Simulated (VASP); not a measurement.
# Ti15C16 (a cell with a defect) in VASP: relaxation of the atoms with PBE

Aim: the relaxation of the atoms of Ti15C16 (a cell with a defect) with PBE.

Everything below comes from runs of VASP 6.6.1. Logs are shortened: lines on timing, memory, paths and dates and some standing lists are left out, and cuts for length are marked.

### Step 1. The cell of the first run

The cell holds a defect, 31 atoms: a = 7.504 Å, b = 7.504 Å, c = 7.504 Å, α = 109.47°, β = 109.47°, γ = 109.47°.

### Step 2. Relaxation of the atoms, PBE

Contents of INCAR:

```
SYSTEM = Ti15C16
PREC = Accurate ; ENCUT = 520
EDIFF = 1E-7 ; ISMEAR = 1
SIGMA = 0.1 ; LREAL = Auto
LASPH = .TRUE. ; NELM = 120
ALGO = Normal ; ISIF = 2
LWAVE = .FALSE. ; LCHARG = .FALSE.
GGA = PE ; IBRION = 2
NSW = 90 ; EDIFFG = -0.02
GGA_COMPAT = .FALSE. ; NELMIN = 4
```

Contents of KPOINTS:

```
regular mesh
0
G
  1 1 1
  0 0 0
```

Contents of POSCAR:

```
Ti15C16
1.0
   -4.3323432200      4.3323432200      4.3323432200
    4.3323432200     -4.3323432200      4.3323432200
    4.3323432200      4.3323432200     -4.3323432200
Ti C
15 16
Direct
    0.2500000000      0.5000000000      0.2500000000
    0.0000000000      0.2500000000      0.7500000000
    0.0061337100      0.5020312600      0.4961624800
    0.0059039500      0.7475242500      0.2508627200
    0.2511822600      0.0019854700      0.7504736000
    0.2500000000      0.2500000000      0.5000000000
    0.2513207300      0.7471951900      0.0053745500
    0.4969301400     -0.0071515600      0.4962504300
    0.5000000000      0.2500000000      0.2500000000
    0.4969445600      0.5018090400      0.0051497300
    0.4967579300      0.7476318800      0.7416554400
    0.7511594000      0.0020048300      0.2505338900
    0.7500000000      0.2500000000      0.0000000000
    0.7512502000      0.5019775900      0.7505724200
    0.7421228900      0.7473588800      0.4960063400
    0.0013536600      0.0018604500      0.5007416200
    0.0000000000      0.2500000000      0.2500000000
    0.0000000000      0.5000000000      0.0000000000
    0.0013015400      0.7520041900      0.7507470300
    0.2500000000      0.0000000000      0.2500000000
    0.2500000000      0.2500000000      0.0000000000
    0.2511931200      0.5019413000      0.7504082300
    0.2512963600      0.7596115600      0.5081300700
    0.5013309200      0.0018452700      0.0007109100
    0.5012706700      0.2520261300      0.7507184200
    0.5000000000      0.5000000000      0.5000000000
    0.5088001400      0.7594480500      0.2507116700
    0.7500000000      0.0000000000      0.7500000000
    0.7512759400      0.2519907200      0.5005776400
    0.7511858900      0.5019860300      0.2504376700
    0.7512982600      0.7520066700      0.0005452500
```

Potentials or basis: VASP PAW PBE potentials, release 64 (Ti_sv, C).

Started as:

```bash
$ cat potpaw_PBE.64/Ti_sv/POTCAR potpaw_PBE.64/C/POTCAR > POTCAR
$ mpirun -np 1 vasp_gam > vasp.out
```

OUTCAR:

```text
SYSTEM = Ti15C16
   PREC = Accurate
   ENCUT = 520
   EDIFF = 1E-7
   ISMEAR = 1
   LREAL = Auto
   LASPH = .TRUE.
   NELM = 120
   ISIF = 2
   GGA = PE
   IBRION = 2
   NSW = 90
   EDIFFG = -0.02
   NELMIN = 4

 ion  position               nearest neighbor table
   1  0.250  0.500  0.250-  17 2.17  18 2.17  21 2.17  26 2.17  23 2.24  27 2.24
   2  0.000  0.250  0.750-  16 2.16  18 2.17  21 2.17  28 2.17  29 2.17  22 2.18
   3  0.006  0.502  0.496-  23 2.13  17 2.13  22 2.16  30 2.17  29 2.21  19 2.21
   4  0.006  0.748  0.251-  23 2.13  18 2.13  20 2.16  30 2.17  16 2.20  31 2.21
   5  0.251  0.002  0.750-  23 2.10  21 2.16  16 2.16  25 2.17  19 2.17  24 2.17
   6  0.250  0.250  0.500-  16 2.16  25 2.17  20 2.17  17 2.17  26 2.17  22 2.17
[... 8 lines left out ...]
  15  0.742  0.747  0.496-  27 2.13  26 2.14  28 2.16  30 2.17  16 2.21  19 2.21
  16  0.001  0.002  0.501-   6 2.16   2 2.16   5 2.16  12 2.17   4 2.20  15 2.21
  17  0.000  0.250  0.250-   3 2.13  12 2.15   6 2.17   1 2.17  13 2.17
  18  0.000  0.500  0.000-   4 2.13   7 2.14   1 2.17   2 2.17  13 2.17  14 2.17
  19  0.001  0.752  0.751-  14 2.17   5 2.17  15 2.21   3 2.21   7 2.21
  20  0.250  0.000  0.250-   4 2.16   7 2.16   6 2.17   9 2.17   8 2.17
  21  0.250  0.250  0.000-  10 2.14   5 2.16   1 2.17   9 2.17   2 2.17
  22  0.251  0.502  0.750-   3 2.16  11 2.17   7 2.17  10 2.17   6 2.17   2 2.18
  23  0.251  0.760  0.508-   5 2.10   4 2.13   8 2.13   3 2.13  11 2.13   1 2.24
  24  0.501  0.002  0.001-  13 2.16   9 2.16  12 2.16   5 2.17  11 2.20   7 2.21
  25  0.501  0.252  0.751-   5 2.17   6 2.17  13 2.17  14 2.17  10 2.20   8 2.21
  26  0.500  0.500  0.500-  11 2.13  15 2.14  14 2.17   1 2.17   6 2.17   9 2.17
  27  0.509  0.759  0.251-  12 2.10   7 2.13  15 2.13   8 2.13  10 2.13   1 2.24
  28  0.750  0.000  0.750-  11 2.15  15 2.16   8 2.17  13 2.17   2 2.17
  29  0.751  0.252  0.501-   9 2.17  12 2.17  14 2.17   2 2.17   8 2.21   3 2.21
  30  0.751  0.502  0.250-  10 2.16   4 2.17  15 2.17   3 2.17  13 2.17   9 2.18
  31  0.751  0.752  0.001-  14 2.17  12 2.17  11 2.21  10 2.21   4 2.21

  LATTYP: Found a body centered cubic cell.
 ALAT       =     8.6646864400

  Lattice vectors:

 A1 = (  -4.3323432200,   4.3323432200,   4.3323432200)
 A2 = (   4.3323432200,  -4.3323432200,   4.3323432200)
 A3 = (   4.3323432200,   4.3323432200,  -4.3323432200)

Analysis of symmetry for initial positions (statically):
=====================================================================
 Subroutine PRICEL returns:
 Original cell was already a primitive cell.

 Routine SETGRP: Setting up the symmetry group for a
 body centered cubic supercell.

 Subroutine GETGRP returns: Found  1 space group operations
 (whereof  1 operations were pure point group operations)
 out of a pool of 48 trial point group operations.

The static configuration has the point symmetry C_1 .

Analysis of symmetry for dynamics (positions and initial velocities):
=====================================================================
 Subroutine PRICEL returns:
 Original cell was already a primitive cell.

 Routine SETGRP: Setting up the symmetry group for a
 body centered cubic supercell.

 Subroutine GETGRP returns: Found  1 space group operations
 (whereof  1 operations were pure point group operations)
 out of a pool of 48 trial point group operations.

The dynamic configuration has the point symmetry C_1 .

 Subroutine INISYM returns: Found  1 space group operations
 (whereof  1 operations are pure point group operations),
 and found     1 'primitive' translations

----------------------------------------------------------------------------------------

                                     Primitive cell

  volume of cell :     325.2584

  direct lattice vectors                    reciprocal lattice vectors
    -4.332343220  4.332343220  4.332343220     0.000000000  0.115410985  0.115410985
     4.332343220 -4.332343220  4.332343220     0.115410985  0.000000000  0.115410985
     4.332343220  4.332343220 -4.332343220     0.115410985  0.115410985  0.000000000

  length of vectors
     7.503838573  7.503838573  7.503838573     0.163215781  0.163215781  0.163215781

  position of ions in fractional coordinates (direct lattice)
[... 78 lines left out ...]
     0.115410985  0.000000000  0.115410985     0.000000000  1.000000000  0.000000000
     0.115410985  0.115410985  0.000000000     0.000000000  0.000000000  1.000000000

  Length of vectors
     0.163215781  0.163215781  0.163215781

  Shift w.r.t. Gamma in fractional coordinates (k-lattice)
     0.000000000  0.000000000  0.000000000

 Subroutine IBZKPT returns following result:
 ===========================================

 Found      1 irreducible k-points:

 Following reciprocal coordinates:
            Coordinates               Weight
  0.000000  0.000000  0.000000      1.000000
   k-points           NKPTS =      1   k-points in BZ     NKDIM =      1   number of bands    NBANDS=    146
   number of dos      NEDOS =    301   number of ions     NIONS =     31
   total plane-waves  NPLWV = 175616
   dimension x,y,z NGX =    56 NGY =   56 NGZ =   56
   dimension x,y,z NGXF=   112 NGYF=  112 NGZF=  112
   ions per type =              15  16
   NGX,Y,Z   is equivalent  to a cutoff of  12.41, 12.41, 12.41 a.u.
   NGXF,Y,Z  is equivalent  to a cutoff of  24.81, 24.81, 24.81 a.u.
 SYSTEM =  Ti15C16
   PREC   = accura    normal or accurate (medium, high low for compatibility)
   ISTART =      0    job   : 0-new  1-cont  2-samecut
   ICHARG =      2    charge: 1-file 2-atom 10-const
   ISPIN  =      1    spin polarized calculation?
   LNONCOLLINEAR =      F non collinear calculations
   LSORBIT =      F    spin-orbit coupling
   LASPH  =      T    aspherical Exc in radial PAW
   ENCUT  =  520.0 eV  38.22 Ry    6.18 a.u.  13.95 13.95 13.95*2*pi/ulx,y,z
   NELM   =    120;   NELMIN=  4; NELMDL= -5     # of ELM steps
   EDIFF  = 0.1E-06   stopping-criterion for ELM
   LREAL  =      T    real-space projection
   EDIFFG = -.2E-01   stopping-criterion for IOM
   NSW    =     90    number of steps for IOM
   IBRION =      2    ionic relax: 0-MD 1-quasi-New 2-CG
   NFREE  =      1    steps in history (QN), initial steepest desc. (CG)
   ISIF   =      2    stress and relaxation
   ISYM   =      2    0-nonsym 1-usesym 2-fastsym
   POTIM  = 0.5000    time-step for ionic-motion
   TEBEG  =    0.0;   TEEND  =   0.0 temperature during run
   PSTRESS=    0.0 pullay stress
   NELECT =     244.0000    total number of electrons
   NUPDOWN=      -1.0000    fix difference up-down
   EMIN   =  10.00;   EMAX   =-10.00  energy-range for DOS
   EFERMI =   0.00;   METHOD = LEGACY
   ISMEAR =     1;   SIGMA  =   0.10  broadening in eV -4-tet -1-fermi 0-gaus
   EFERMI_NEDOS =   21; number of points for ismear=-14 and -15
   IALGO  =     38    algorithm
   IMIX   =      4    mixing-type and parameters
     AMIX     =   0.40;   BMIX     =  1.00
     AMIX_MAG =   1.60;   BMIX_MAG =  1.00
  volume/ion in A,a.u.               =      10.49        70.80
  Fermi-wavevector in a.u.,A,eV,Ry     =   1.487517  2.810999 30.105702  2.212707
  Thomas-Fermi vector in A             =   2.600668
   LORBIT       =      0    0 simple, 1 ext, 2 COOP (PROOUT), +10 PAW based schemes
   GGA     = PE    functional components
   LHFCALC =     F    Hartree Fock is set to
   AEXX    =    0.0000 exact exchange contribution
   IVDW    =     0    specifies the selected vdW correction
   LEPSILON=     F    determine dielectric tensor
   LRPA    =     F    only Hartree local field effects (RPA)
 conjugate gradient relaxation of ions
 non-spin polarized calculation
 Methfessel and Paxton  Order N= 1 SIGMA  =   0.10
  energy-cutoff  :      520.00
  volume of cell :      325.26
 maximum number of plane-waves:      4343
 NGX is ok and might be reduce to    54
   NGX = 27   NGY = 27   NGZ = 27

--------------------------------------- Ionic step        1  -------------------------------------------

 number of electron     243.9999989 magnetization

 Free energy of the ion-electron system (eV)
  ---------------------------------------------------
  ext. energy  EPLUGINS =         0.00000000
  ---------------------------------------------------
  free energy    TOTEN  =      -280.83568548 eV

  energy without entropy =     -280.68897600  energy(sigma->0) =     -280.78678232

------------------------ aborting loop because EDIFF is reached ----------------------------------------

  FORCE on cell =-STRESS in cart. coord.  units (eV):
  Direction    XX          YY          ZZ          XY          YZ          ZX
  --------------------------------------------------------------------------------------
  -------------------------------------------------------------------------------------
  Total       -2.1741374     -3.3369964     -1.9824098      0.0052541     -0.0128082     -1.0614797
  in kB      -10.7094954    -16.4375755     -9.7650725      0.0258807     -0.0630911     -5.2287002
  external PRESSURE =     -12.3040478 kB  Pullay stress =       0.0000000 kB
[... 176 lines left out ...]
  FREE ENERGIE OF THE ION-ELECTRON SYSTEM (eV)
  ---------------------------------------------------
  free  energy   TOTEN  =      -281.5645795530 eV

  energy  without entropy=     -281.4179586532  energy(sigma->0) =     -281.51570592

[... ionic steps 4 to 7 ...]

--------------------------------------- Ionic step        8  -------------------------------------------

 number of electron     243.9999987 magnetization

------------------------ aborting loop because EDIFF is reached ----------------------------------------
[... 125 lines left out ...]
--------------------------------------- Ionic step       10  -------------------------------------------

 number of electron     243.9999987 magnetization

 Free energy of the ion-electron system (eV)
  ---------------------------------------------------
  ext. energy  EPLUGINS =         0.00000000
  ---------------------------------------------------
  free energy    TOTEN  =      -281.62056784 eV

  energy without entropy =     -281.47481042  energy(sigma->0) =     -281.57198203

 E-fermi :   8.6919     XC(G=0): -12.4366

 val. band max:        8.6803025065   @ k =   0.0000   0.0000   0.0000
 cond. band min:       9.6404286758   @ k =   0.0000   0.0000   0.0000
 fundamental gap:      0.9601261693
 Fermi energy:         8.6919449526

 k-point     1 :       0.0000    0.0000    0.0000
  band No.  band energies     occupation
      1     -47.9914      2.00000
      2     -47.9367      2.00000
      3     -47.9363      2.00000
      4     -47.9362      2.00000
      5     -47.9314      2.00000
      6     -47.9312      2.00000
[... 126 lines left out ...]
    133      10.6591     -0.00000
    134      10.6598     -0.00000
 [bands above 134 left out]

------------------------ aborting loop because EDIFF is reached ----------------------------------------

  FORCE on cell =-STRESS in cart. coord.  units (eV):
  Direction    XX          YY          ZZ          XY          YZ          ZX
  --------------------------------------------------------------------------------------
  -------------------------------------------------------------------------------------
  Total       -1.9808552     -2.0267944     -1.8728137     -0.0019128      0.0000371      0.0356317
  in kB       -9.7574147     -9.9837047     -9.2252171     -0.0094221      0.0001826      0.1755168
  external PRESSURE =      -9.6554455 kB  Pullay stress =       0.0000000 kB
[... 46 lines left out ...]
  FREE ENERGIE OF THE ION-ELECTRON SYSTEM (eV)
  ---------------------------------------------------
  free  energy   TOTEN  =      -281.6205678361 eV

  energy  without entropy=     -281.4748104190  energy(sigma->0) =     -281.57198203

 reached required accuracy - stopping structural energy minimisation
```

Wall time 19 min (1 thread of Oxide Virtual Turin-like, shared host); peak memory 0.42 GiB.

Results:

```
Free energy                  : -281.6206 eV
Energy gained by relaxing    : 25.3 meV/atom
Ionic steps                  : 10
Pressure after relaxing      : -1.0 GPa
Largest force after relaxing : 0.015 eV/Å
Band gap on the k mesh       : zero (filled and empty bands touch)
```

Forces on the atoms (eV/Å):
```
Ti   0.006  0.000  0.013
Ti  -0.006 -0.005  0.005
Ti   0.005  0.000 -0.001
Ti  -0.004  0.000 -0.006
Ti   0.000 -0.001  0.008
Ti   0.005  0.005 -0.008
Ti   0.000 -0.001 -0.002
Ti   0.003  0.000 -0.002
Ti  -0.005  0.005  0.005
Ti  -0.005  0.001  0.003
Ti  -0.004 -0.001 -0.006
Ti   0.000  0.000  0.005
Ti   0.006 -0.004 -0.008
Ti   0.001  0.002 -0.002
Ti  -0.001  0.002 -0.001
C   -0.002  0.001 -0.006
C    0.009 -0.001 -0.004
C   -0.003 -0.001 -0.005
C    0.010 -0.001 -0.007
C   -0.002  0.003  0.001
C    0.001 -0.001  0.013
C   -0.002  0.002  0.001
C    0.002 -0.001  0.007
C   -0.003  0.001 -0.005
C    0.002  0.000 -0.002
C   -0.002  0.000 -0.007
C    0.000  0.001 -0.008
C   -0.003 -0.001 -0.001
C    0.004 -0.001  0.007
C   -0.001 -0.001  0.001
C   -0.008 -0.001  0.010
```

The path:
| step | energy change (eV) | largest force (eV/Å) | pressure (GPa) |
| --- | --- | --- | --- |
| 1 | 0.0000 | 1.5919 | -1.23 |
| 2 | -0.7126 | 0.4469 | -1.46 |
| 3 | -0.7289 | 0.3942 | -1.36 |
| 4 | -0.7718 | 0.2168 | -1.15 |
| 5 | -0.7804 | 0.1158 | -0.97 |
| 6 | -0.7834 | 0.0396 | -0.96 |
| 7 | -0.7834 | 0.0420 | -0.96 |
| 8 | -0.7842 | 0.0291 | -0.96 |
| 9 | -0.7845 | 0.0349 | -0.96 |
| 10 | -0.7849 | 0.0147 | -0.97 |

Final structure:
```
CELL_PARAMETERS angstrom
-4.33234 4.33234 4.33234
4.33234 -4.33234 4.33234
4.33234 4.33234 -4.33234
ATOMIC_POSITIONS crystal
Ti 0.24600 0.49164 0.24561
Ti 0.00072 0.24644 0.75485
Ti 0.00049 0.50061 0.50014
Ti 0.00077 0.75559 0.24575
Ti 0.24603 0.00078 0.75474
Ti 0.24622 0.24651 0.49110
Ti 0.24625 0.75563 0.00032
Ti 0.50046 0.00064 0.50016
Ti 0.49158 0.24646 0.24570
Ti 0.50050 0.50070 0.00020
Ti 0.50985 0.75559 0.75481
Ti 0.75514 0.00080 0.24563
Ti 0.75543 0.24651 0.00030
Ti 0.75521 0.50999 0.75475
Ti 0.75529 0.75562 0.50937
C 0.00061 0.00085 0.50022
C 0.00080 0.25821 0.25742
C 0.00062 0.50089 0.00025
C 0.00085 0.74360 0.74276
C 0.25795 0.00098 0.25754
C 0.25794 0.25816 0.00023
C 0.25050 0.50073 0.75020
C 0.25050 0.75068 0.50021
C 0.50062 0.00085 0.00023
C 0.50070 0.25085 0.75016
C 0.50067 0.50091 0.50029
C 0.50071 0.75089 0.25015
C 0.74335 0.00099 0.74294
C 0.75049 0.25068 0.50020
C 0.75051 0.50072 0.25020
C 0.74326 0.74357 0.00033
```

Levels at points of the mesh, in eV from the Fermi level:
| k point | band 120 | band 121 | band 122 | band 123 | band 124 | band 125 | band 126 | band 127 | band 128 | band 129 |
| --- | --- | --- | --- | --- | --- | --- | --- | --- | --- | --- |
| (0.00, 0.00, 0.00) | -0.03 | -0.03 | -0.01 | -0.01 | -0.01 | 0.95 | 0.95 | 0.95 | 1.66 | 1.66 |

Caveat: the k points lie up to 1.03 Å⁻¹ apart, too coarse for converged energies, forces and pressures.

The gap in the log of VASP goes by the Fermi energy; the results here count the filled bands.